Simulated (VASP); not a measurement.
## FeCO3 (Siderite): single point with BLYP

The system is FeCO3 (Siderite).

```xyz
10
Lattice="2.3841 1.3764 5.2110 -2.3841 1.3764 5.2110 0.0000 -2.7529 5.2110" Properties=species:S:1:pos:R:3 pbc="T T T"
Fe    0.0000    0.0000    0.0000
Fe    0.0000    0.0000    7.8165
C     0.0000    0.0000    3.9082
C     0.0000    0.0000   11.7247
O    -1.0843    1.3764    9.1192
O    -0.6499   -1.6273    9.1192
O     1.7342    0.2508    9.1192
O     1.0843   -1.3764    6.5137
O     0.6499    1.6273    6.5137
O    -1.7342   -0.2508    6.5137
```

```json
{"Program": "VASP 6.6.1", "Task": "single point", "Functional": "BLYP", "Potentials or basis": "VASP PAW PBE potentials, release 64 (Fe, C, O)", "Cutoff": "520 eV", "k mesh": "9 × 9 × 9", "Occupations": "gaussian, width 0.1 eV", "Spin": "collinear spin, antiferromagnetic start", "Starting moments": "[4.0, -4.0, 0.0, 0.0, 0.0, 0.0, 0.0, 0.0, 0.0, 0.0] μB"}
```

* Pressure: 0.9 GPa
* Largest force: 0.259 eV/Å
* Band gap on the k mesh: zero (filled and empty bands overlap)
* Net moment: 0.00 μB per cell
* Site moments: Fe +3.56, -3.56; C +0.00; O +0.00 μB
* Valence electrons inside the program's atomic spheres: Fe 6.57; C 2.52; O 5.14

Forces on the atoms (eV/Å):
```
Fe   0.000  0.000  0.000
Fe   0.000  0.000  0.000
C    0.000  0.000  0.000
C    0.000  0.000  0.000
O    0.259  0.000  0.000
O   -0.130  0.225  0.000
O   -0.130 -0.225  0.000
O   -0.259  0.000  0.000
O    0.130 -0.225  0.000
O    0.130  0.225  0.000
```

Stress tensor (GPa, compression positive):
```
 1.47  0.00  0.00
 0.00  1.47  0.00
 0.00  0.00 -0.28
```

Levels at points of the mesh, in eV from the Fermi level:
Spin up:
| k point | band 28 | band 29 | band 30 | band 31 | band 32 | band 33 |
| --- | --- | --- | --- | --- | --- | --- |
| (0.00, 0.00, 0.00) | -1.70 | -1.70 | 0.01 | 0.01 | 0.39 | 1.69 |
Spin down:
| k point | band 28 | band 29 | band 30 | band 31 | band 32 | band 33 |
| --- | --- | --- | --- | --- | --- | --- |
| (0.00, 0.00, 0.00) | -1.70 | -1.70 | 0.01 | 0.01 | 0.39 | 1.69 |

Wall time 5.7 min on 4 MPI ranks on Intel(R) Xeon(R) Platinum 8488C (Sapphire Rapids), on a shared host, peak memory 0.79 GiB a rank.

Caveat: the PAW data sets were made with another functional, which shifts forces and pressure a little; semilocal functionals often make such compounds metallic where correlation or magnetic order opens a gap, which also shifts bond lengths. With open d or f shells a metallic result of BLYP can be an artefact of self-interaction; +U or a hybrid may open a gap.
